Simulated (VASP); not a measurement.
# HfOs (Pm-3m) in VASP: a series of runs

HfOs is run at these levels: r2SCAN; tasks: relaxation of cell and atoms, single point.

All numbers are computed with VASP 6.6.1; they aren't measurements. Logs are shortened: lines on timing, memory, paths and dates and some standing lists are left out, and cuts for length are marked.

## (1) The cell of the first run

Symmetry: Pm-3m, No. 221, cubic system. The conventional cell has a = 3.239 Å, b = 3.239 Å, c = 3.239 Å, α = 90.00°, β = 90.00°, γ = 90.00°. Within 3.7 Å of Hf (site symmetry m-3m) lie 8 Os at 2.81 Å and 6 Hf at 3.24 Å. Os (site symmetry m-3m) has 8 Hf at 2.81 Å and 6 Os at 3.24 Å within 3.7 Å.

## (2) Relaxation of cell and atoms, r2SCAN

Input file POSCAR:

```
HfOs
1.0
    3.2390000000      0.0000000000      0.0000000000
    0.0000000000      3.2390000000      0.0000000000
    0.0000000000      0.0000000000      3.2390000000
Hf Os
1 1
Direct
    0.0000000000      0.0000000000      0.0000000000
    0.5000000000      0.5000000000      0.5000000000
```

Input file INCAR.step1:

```
PREC = Accurate ; ENCUT = 600
ISMEAR = 1 ; SIGMA = 0.1
LREAL = False ; LASPH = True
NELM = 100 ; GGA = PE
ALGO = Normal ; EDIFF = 1E-4
LWAVE = True ; LCHARG = False
```

Input file INCAR.step2:

```
PREC = Accurate ; ENCUT = 600
EDIFF = 1E-6 ; ISMEAR = 1
SIGMA = 0.1 ; LREAL = False
LASPH = True ; NELM = 100
ALGO = Normal ; ISIF = 3
LWAVE = False ; LCHARG = False
METAGGA = R2SCAN ; LMIXTAU = True
IBRION = 2 ; NSW = 80
EDIFFG = -0.01 ; ISTART = 1
```

Input file KPOINTS:

```
regular mesh
0
Gamma
  8 8 8
```

Potentials or basis: VASP PAW PBE potentials, release 64 (Hf_pv, Os).

Launch:

```bash
$ cat potpaw_PBE.64/Hf_pv/POTCAR potpaw_PBE.64/Os/POTCAR > POTCAR
$ cp INCAR.step1 INCAR
$ mpirun -np 1 vasp_std > vasp.out
$ cp INCAR.step2 INCAR
$ mpirun -np 1 vasp_std > vasp.out
```

OUTCAR:

```text
PREC = Accurate
   ENCUT = 600
   EDIFF = 1E-6
   ISMEAR = 1
   LREAL = False
   LASPH = True
   NELM = 100
   ISIF = 3
   METAGGA = R2SCAN
   IBRION = 2
   NSW = 80
   EDIFFG = -0.01
   ISTART = 1

 ion  position               nearest neighbor table
   1  0.000  0.000  0.000-   2 2.81   2 2.81   2 2.81   2 2.81   2 2.81   2 2.81   2 2.81   2 2.81

   2  0.500  0.500  0.500-   1 2.81   1 2.81   1 2.81   1 2.81   1 2.81   1 2.81   1 2.81   1 2.81

  LATTYP: Found a simple cubic cell.
 ALAT       =     3.2390000000

  Lattice vectors:

 A1 = (   3.2390000000,   0.0000000000,   0.0000000000)
 A2 = (   0.0000000000,   3.2390000000,   0.0000000000)
 A3 = (   0.0000000000,   0.0000000000,   3.2390000000)

Analysis of symmetry for initial positions (statically):
=====================================================================
 Subroutine PRICEL returns:
 Original cell was already a primitive cell.

 Routine SETGRP: Setting up the symmetry group for a
 simple cubic supercell.

 Subroutine GETGRP returns: Found 48 space group operations
 (whereof 48 operations were pure point group operations)
 out of a pool of 48 trial point group operations.

The static configuration has the point symmetry O_h .

Analysis of symmetry for dynamics (positions and initial velocities):
=====================================================================
 Subroutine PRICEL returns:
 Original cell was already a primitive cell.

 Routine SETGRP: Setting up the symmetry group for a
 simple cubic supercell.

 Subroutine GETGRP returns: Found 48 space group operations
 (whereof 48 operations were pure point group operations)
 out of a pool of 48 trial point group operations.

The dynamic configuration has the point symmetry O_h .

 Subroutine INISYM returns: Found 48 space group operations
 (whereof 48 operations are pure point group operations),
 and found     1 'primitive' translations

----------------------------------------------------------------------------------------

                                     Primitive cell

  volume of cell :      33.9807

  direct lattice vectors                    reciprocal lattice vectors
     3.239000000  0.000000000  0.000000000     0.308737265  0.000000000  0.000000000
     0.000000000  3.239000000  0.000000000     0.000000000  0.308737265  0.000000000
     0.000000000  0.000000000  3.239000000     0.000000000  0.000000000  0.308737265

  length of vectors
     3.239000000  3.239000000  3.239000000     0.308737265  0.308737265  0.308737265

  position of ions in fractional coordinates (direct lattice)
     0.000000000  0.000000000  0.000000000
     0.500000000  0.500000000  0.500000000

  ion indices of the primitive-cell ions
   primitive index   ion index
                 1           1
                 2           2

----------------------------------------------------------------------------------------

 KPOINTS: regular mesh

Automatic generation of k-mesh.
 Grid dimensions read from file:
 generate k-points for:    8    8    8

 Generating k-lattice:

  Cartesian coordinates                     Fractional coordinates (reciprocal lattice)
     0.038592158  0.000000000  0.000000000     0.125000000  0.000000000  0.000000000
     0.000000000  0.038592158  0.000000000     0.000000000  0.125000000  0.000000000
     0.000000000  0.000000000  0.038592158     0.000000000  0.000000000  0.125000000

  Length of vectors
     0.038592158  0.038592158  0.038592158

  Shift w.r.t. Gamma in fractional coordinates (k-lattice)
     0.000000000  0.000000000  0.000000000

 Subroutine IBZKPT returns following result:
 ===========================================

 Found     35 irreducible k-points:

 Following reciprocal coordinates:
            Coordinates               Weight
  0.000000  0.000000  0.000000      1.000000
  0.125000  0.000000  0.000000      6.000000
  0.250000  0.000000  0.000000      6.000000
  0.375000  0.000000  0.000000      6.000000
  0.500000  0.000000  0.000000      3.000000
  0.125000  0.125000  0.000000     12.000000
[... 16 lines left out ...]
  0.375000  0.375000  0.125000     24.000000
  0.500000  0.375000  0.125000     24.000000
 [... further k-points ...]
   k-points           NKPTS =     35   k-points in BZ     NKDIM =     35   number of bands    NBANDS=     13
   number of dos      NEDOS =    301   number of ions     NIONS =      2
   total plane-waves  NPLWV =  21952
   dimension x,y,z NGX =    28 NGY =   28 NGZ =   28
   dimension x,y,z NGXF=    56 NGYF=   56 NGZF=   56
   ions per type =               1   1
   NGX,Y,Z   is equivalent  to a cutoff of  14.37, 14.37, 14.37 a.u.
   NGXF,Y,Z  is equivalent  to a cutoff of  28.74, 28.74, 28.74 a.u.
 SYSTEM =  unknown system
   PREC   = accura    normal or accurate (medium, high low for compatibility)
   ISTART =      1    job   : 0-new  1-cont  2-samecut
   ICHARG =      0    charge: 1-file 2-atom 10-const
   ISPIN  =      1    spin polarized calculation?
   LNONCOLLINEAR =      F non collinear calculations
   LSORBIT =      F    spin-orbit coupling
   LASPH  =      T    aspherical Exc in radial PAW
   ENCUT  =  600.0 eV  44.10 Ry    6.64 a.u.   6.47  6.47  6.47*2*pi/ulx,y,z
   NELM   =    100;   NELMIN=  2; NELMDL=  0     # of ELM steps
   EDIFF  = 0.1E-05   stopping-criterion for ELM
   LREAL  =      F    real-space projection
   EDIFFG = -.1E-01   stopping-criterion for IOM
   NSW    =     80    number of steps for IOM
   IBRION =      2    ionic relax: 0-MD 1-quasi-New 2-CG
   NFREE  =      1    steps in history (QN), initial steepest desc. (CG)
   ISIF   =      3    stress and relaxation
   ISYM   =      2    0-nonsym 1-usesym 2-fastsym
   POTIM  = 0.5000    time-step for ionic-motion
   TEBEG  =    0.0;   TEEND  =   0.0 temperature during run
   PSTRESS=    0.0 pullay stress
   NELECT =      18.0000    total number of electrons
   NUPDOWN=      -1.0000    fix difference up-down
   EMIN   =  10.00;   EMAX   =-10.00  energy-range for DOS
   EFERMI =   0.00;   METHOD = LEGACY
   ISMEAR =     1;   SIGMA  =   0.10  broadening in eV -4-tet -1-fermi 0-gaus
   EFERMI_NEDOS =   21; number of points for ismear=-14 and -15
   IALGO  =     38    algorithm
   IMIX   =      4    mixing-type and parameters
     AMIX     =   0.40;   BMIX     =  1.00
     AMIX_MAG =   1.60;   BMIX_MAG =  1.00
  volume/ion in A,a.u.               =      16.99       114.66
  Fermi-wavevector in a.u.,A,eV,Ry     =   1.324610  2.503150 23.872671  1.754592
  Thomas-Fermi vector in A             =   2.454132
   LORBIT       =      0    0 simple, 1 ext, 2 COOP (PROOUT), +10 PAW based schemes
   METAGGA = R2SCAN    functional components
   LHFCALC =     F    Hartree Fock is set to
   AEXX    =    0.0000 exact exchange contribution
   IVDW    =     0    specifies the selected vdW correction
   LEPSILON=     F    determine dielectric tensor
   LRPA    =     F    only Hartree local field effects (RPA)
 conjugate gradient relaxation of ions
 non-spin polarized calculation
 Methfessel and Paxton  Order N= 1 SIGMA  =   0.10
  energy-cutoff  :      600.00
  volume of cell :       33.98
 maximum number of plane-waves:      1145
 NGX is ok and might be reduce to    28
   NGX = 13   NGY = 13   NGZ = 13

--------------------------------------- Ionic step        1  -------------------------------------------

 number of electron      18.0000002 magnetization

 Free energy of the ion-electron system (eV)
  ---------------------------------------------------
  ext. energy  EPLUGINS =         0.00000000
  ---------------------------------------------------
  free energy    TOTEN  =       -99.81433420 eV

  energy without entropy =      -99.81435645  energy(sigma->0) =      -99.81434162

------------------------ aborting loop because EDIFF is reached ----------------------------------------

  FORCE on cell =-STRESS in cart. coord.  units (eV):
  Direction    XX          YY          ZZ          XY          YZ          ZX
  --------------------------------------------------------------------------------------
  -------------------------------------------------------------------------------------
  Total       -0.0206562     -0.0206562     -0.0206562     -0.0000000      0.0000000     -0.0000000
  in kB       -0.9739309     -0.9739309     -0.9739309     -0.0000000      0.0000000     -0.0000000
  external PRESSURE =      -0.9739309 kB  Pullay stress =       0.0000000 kB
[... 57 lines left out ...]
  energy  without entropy=      -99.8143613263  energy(sigma->0) =      -99.81431890

--------------------------------------- Ionic step        3  -------------------------------------------

 number of electron      18.0000002 magnetization

 Free energy of the ion-electron system (eV)
  ---------------------------------------------------
  ext. energy  EPLUGINS =         0.00000000
  ---------------------------------------------------
  free energy    TOTEN  =       -99.81433602 eV

  energy without entropy =      -99.81436801  energy(sigma->0) =      -99.81434668

 E-fermi :   7.0802     XC(G=0): -13.8436

 val. band max:        7.0505895599   @ k =   0.5000   0.1250   0.0000
 cond. band min:       7.1786542788   @ k =   0.5000   0.5000   0.1250
 fundamental gap:      0.1280647188
 Fermi energy:         7.0802188693

 k-point     1 :       0.0000    0.0000    0.0000
  band No.  band energies     occupation
      1     -24.5339      2.00000
      2     -24.5339      2.00000
      3     -24.5339      2.00000
      4      -2.4731      2.00000
      5       1.5046      2.00000
      6       1.5047      2.00000
      7       5.2638      2.00000
      8       5.2638      2.00000
      9       5.2638      2.00000
     10       9.8071      0.00000
     11       9.8071      0.00000
     12      13.3249      0.00000
     13      13.3249      0.00000
[... 353 lines left out ...]
 k-point    24 :       0.5000    0.3750    0.1250
  band No.  band energies     occupation
      1     -24.8690      2.00000
      2     -24.8084      2.00000
      3     -24.5362      2.00000
      4       1.3727      2.00000
      5       1.6019      2.00000
      6       3.5473      2.00000
      7       3.5896      2.00000
      8       5.6097      2.00000
      9       6.5796      2.00000
     10       7.8403     -0.00000
     11       8.9074     -0.00000
     12      10.2430      0.00000
     13      13.0018      0.00000

 [... further k-points ...]

------------------------ aborting loop because EDIFF is reached ----------------------------------------

  FORCE on cell =-STRESS in cart. coord.  units (eV):
  Direction    XX          YY          ZZ          XY          YZ          ZX
  --------------------------------------------------------------------------------------
  -------------------------------------------------------------------------------------
  Total       -0.0046055     -0.0046055     -0.0046055     -0.0000000      0.0000000      0.0000000
  in kB       -0.2172100     -0.2172100     -0.2172100     -0.0000000      0.0000000      0.0000000
  external PRESSURE =      -0.2172100 kB  Pullay stress =       0.0000000 kB
[... 17 lines left out ...]
  FREE ENERGIE OF THE ION-ELECTRON SYSTEM (eV)
  ---------------------------------------------------
  free  energy   TOTEN  =       -99.8143360172 eV

  energy  without entropy=      -99.8143680105  energy(sigma->0) =      -99.81434668

 reached required accuracy - stopping structural energy minimisation
```

It took 3.4 min on 1 thread of Intel Xeon Platinum 8175M at 2.50GHz (Skylake/Cascade Lake), shared host; peak memory 0.18 GiB.

Results:

| Item | Value |
| --- | --- |
| Free energy | -99.8143 eV |
| Relaxed volume | 16.99 Å³/atom |
| Relaxed cell | a = 3.239 Å, b = 3.239 Å, c = 3.239 Å, α = 90.00°, β = 90.00°, γ = 90.00° |
| Space group after relaxing (to 0.1 Å) | Pm-3m (No. 221) |
| Energy gained by relaxing | 0.0 meV/atom |
| Ionic steps | 3 |
| Pressure after relaxing | 0.0 GPa |
| Band gap on the k mesh | zero (bands 9 and 10 overlap by 1.51 eV) |

Final structure:
```yaml
crystal:
  lattice:
    - [3.23869, 0.00000, 0.00000]
    - [0.00000, 3.23869, 0.00000]
    - [0.00000, 0.00000, 3.23869]
  atoms:
    - { symbol: Hf, position: [0.00000, 0.00000, 0.00000] }
    - { symbol: Os, position: [0.50000, 0.50000, 0.50000] }
```

Caveat: the PAW data sets were made with another functional, which shifts forces and pressure a little; spin-orbit coupling is left out, which moves the levels of the heavy elements.

## (3) Single point, r2SCAN

This run uses another cell than the first one, of 17.06 Å³/atom.

Input file POSCAR:

```
HfOs
1.0
    3.2437069278      0.0000000000      0.0000000000
    0.0000000000      3.2437069278      0.0000000000
    0.0000000000      0.0000000000      3.2437069278
Hf Os
1 1
Direct
    0.0000000000      0.0000000000      0.0000000000
    0.5000000000      0.5000000000      0.5000000000
```

Input file INCAR.step1:

```
ALGO = Normal
EDIFF = 1E-4
ENCUT = 520
GGA = PE
ISMEAR = 1
LASPH = True
LCHARG = False
LREAL = False
LWAVE = True
NBANDS = 16
NELM = 80
PREC = Accurate
SIGMA = 0.1
```

Input file INCAR.step2:

```
ALGO = Normal
EDIFF = 1E-7
ENCUT = 520
ISIF = 2
ISMEAR = 1
ISTART = 1
LASPH = True
LCHARG = False
LMIXTAU = True
LREAL = False
LWAVE = False
METAGGA = R2SCAN
NBANDS = 16
NELM = 80
PREC = Accurate
SIGMA = 0.1
```

Input file KPOINTS:

```
k-points
0
Gamma
  8 8 8
```

Potentials or basis: VASP PAW PBE potentials, release 64 (Hf_pv, Os).

Launch:

```bash
$ cat potpaw_PBE.64/Hf_pv/POTCAR potpaw_PBE.64/Os/POTCAR > POTCAR
$ cp INCAR.step1 INCAR
$ mpirun -np 1 vasp_std > vasp.out
$ cp INCAR.step2 INCAR
$ mpirun -np 1 vasp_std > vasp.out
```

Wall time 59 s (1 thread of Intel Xeon 8481C, shared host); peak memory 0.16 GiB.

Results (log left out):

- Free energy: -99.8139 eV
- Pressure: -1.2 GPa
- Band gap on the k mesh: zero (bands 9 and 10 overlap by 1.47 eV)

Levels at points of the mesh, in eV from the Fermi level:
| k point | band 6 | band 7 | band 8 | band 9 | band 10 | band 11 | band 12 | band 13 |
| --- | --- | --- | --- | --- | --- | --- | --- | --- |
| (0.00, 0.00, 0.00) | -5.54 | -1.81 | -1.81 | -1.81 | 2.71 | 2.71 | 6.21 | 6.21 |
| (0.50, 0.00, 0.00) | -3.74 | -2.09 | -2.09 | -0.93 | -0.89 | 1.12 | 1.41 | 1.41 |
| (0.50, 0.50, 0.00) | -3.64 | -3.64 | 0.59 | 0.59 | 0.60 | 0.76 | 3.41 | 6.34 |
| (0.50, 0.50, 0.50) | -3.60 | -2.23 | -2.23 | -2.23 | 0.71 | 0.71 | 4.40 | 6.57 |

Caveat: the PAW data sets were made with another functional, which shifts forces and pressure a little; spin-orbit coupling is left out, which moves the levels of the heavy elements.

## (4) Relaxation of cell and atoms, r2SCAN, target pressure 10 GPa, at which the enthalpy is minimised

Input file POSCAR:

```
HfOs
1.0
    3.2390000000      0.0000000000      0.0000000000
    0.0000000000      3.2390000000      0.0000000000
    0.0000000000      0.0000000000      3.2390000000
Hf Os
1 1
Direct
    0.0000000000      0.0000000000      0.0000000000
    0.5000000000      0.5000000000      0.5000000000
```

Input file INCAR.step1:

```
ALGO     = Normal         # electronic algorithm
EDIFF    = 1E-4           # SCF threshold, eV
ENCUT    = 600            # plane-wave cutoff, eV
GGA      = PE             # functional
ISMEAR   = 1              # smearing method
LASPH    = T              # aspherical terms in the spheres
LCHARG   = F              # write CHGCAR
LREAL    = F              # projectors in reciprocal space
LWAVE    = T              # write WAVECAR
NELM     = 100            # most SCF steps
PREC     = Accurate       # precision mode
SIGMA    = 0.1            # smearing width, eV
```

Input file INCAR.step2:

```
ALGO     = Normal         # electronic algorithm
EDIFF    = 1E-7           # SCF threshold, eV
EDIFFG   = -0.01          # ionic threshold
ENCUT    = 600            # plane-wave cutoff, eV
IBRION   = 2              # ionic algorithm
ISIF     = 3              # what is computed and relaxed
ISMEAR   = 1              # smearing method
ISTART   = 1            
LASPH    = T              # aspherical terms in the spheres
LCHARG   = F              # write CHGCAR
LMIXTAU  = T            
LREAL    = F              # projectors in reciprocal space
LWAVE    = F              # write WAVECAR
METAGGA  = R2SCAN         # meta-GGA
NELM     = 100            # most SCF steps
NSW      = 80             # ionic steps
PREC     = Accurate       # precision mode
PSTRESS  = 100.0        
SIGMA    = 0.1            # smearing width, eV
```

KPOINTS is that of step 3.

Launch:

```bash
$ cat potpaw_PBE.64/Hf_pv/POTCAR potpaw_PBE.64/Os/POTCAR > POTCAR
$ cp INCAR.step1 INCAR
$ mpirun -np 1 vasp_std > vasp.out
$ cp INCAR.step2 INCAR
$ mpirun -np 1 vasp_std > vasp.out
```

Wall time 2.9 min (1 thread of Intel Xeon Platinum 8559C (Emerald Rapids), shared host); peak memory 0.19 GiB.

It converged, with:

| Quantity | Value |
| --- | --- |
| Free energy | -99.7761 eV |
| Relaxed volume | 16.35 Å³/atom |
| Relaxed cell | a = 3.198 Å, b = 3.198 Å, c = 3.198 Å, α = 90.00°, β = 90.00°, γ = 90.00° |
| Space group after relaxing (to 0.1 Å) | Pm-3m (No. 221) |
| Energy change on relaxing (the run minimises the enthalpy) | +19.1 meV/atom |
| Ionic steps | 4 |
| Pressure after relaxing | 9.9 GPa |
| Band gap on the k mesh | zero (bands 9 and 10 overlap by 1.69 eV) |

The path:
| step | energy change (eV) | largest force (eV/Å) | pressure (GPa) | volume (Å³) |
| --- | --- | --- | --- | --- |
| 1 | 0.0000 | 0.0000 | -0.10 | 33.98 |
| 2 | 0.7264 | 0.0000 | 53.62 | 28.98 |
| 3 | 0.0348 | 0.0000 | 9.42 | 32.76 |
| 4 | 0.0383 | 0.0000 | 9.92 | 32.70 |

Final structure:
```
CELL_PARAMETERS angstrom
3.19781 0.00000 0.00000
0.00000 3.19781 0.00000
0.00000 0.00000 3.19781
ATOMIC_POSITIONS crystal
Hf 0.00000 0.00000 0.00000
Os 0.50000 0.50000 0.50000
```

Levels at points of the mesh, in eV from the Fermi level:
```csv
k point,band 5,band 6,band 7,band 8,band 9,band 10,band 11,band 12,band 13
"(0.00, 0.00, 0.00)",-5.87,-5.87,-1.88,-1.88,-1.88,2.82,2.82,6.53,6.53
"(0.50, 0.00, 0.00)",-4.81,-3.97,-2.14,-2.14,-1.03,-0.94,1.26,1.44,1.44
"(0.50, 0.50, 0.00)",-6.17,-3.83,-3.83,0.68,0.75,0.75,0.86,3.57,6.64
"(0.50, 0.50, 0.50)",-3.68,-3.68,-2.33,-2.33,-2.33,0.79,0.79,4.75,6.88
```

Caveat: the cell is relaxed towards a set pressure, so the run minimises the enthalpy, not the energy; the PAW data sets were made with another functional, which shifts forces and pressure a little; spin-orbit coupling is left out, which moves the levels of the heavy elements.

## (5) The runs side by side

```csv
task,cell,cutoff (eV),gap on the mesh (eV),pressure (GPa)
relaxation of cell and atoms,"relaxed from a = 3.239 Å, 2 atoms",600,none,0.0
single point,"a = 3.244 Å, 2 atoms",520,none,-1.2
relaxation of cell and atoms,"relaxed to 10 GPa from a = 3.239 Å, 2 atoms",600,none,9.9
```

Alike in all rows: level r2SCAN; potentials or basis VASP PAW PBE potentials, release 64 (Hf_pv, Os); no spin polarisation; k mesh 8 × 8 × 8; smearing methfessel-paxton 0.1 eV.

Caveats: the PAW data sets were made with another functional, which shifts forces and pressure a little; spin-orbit coupling is left out, which moves the levels of the heavy elements; the cell is relaxed towards a set pressure, so the run minimises the enthalpy, not the energy (at least some runs).

Total energies depend on the potentials used, so only differences within one code and one set of settings carry meaning.

The gap in the log of VASP goes by the Fermi energy; the results here count the filled bands.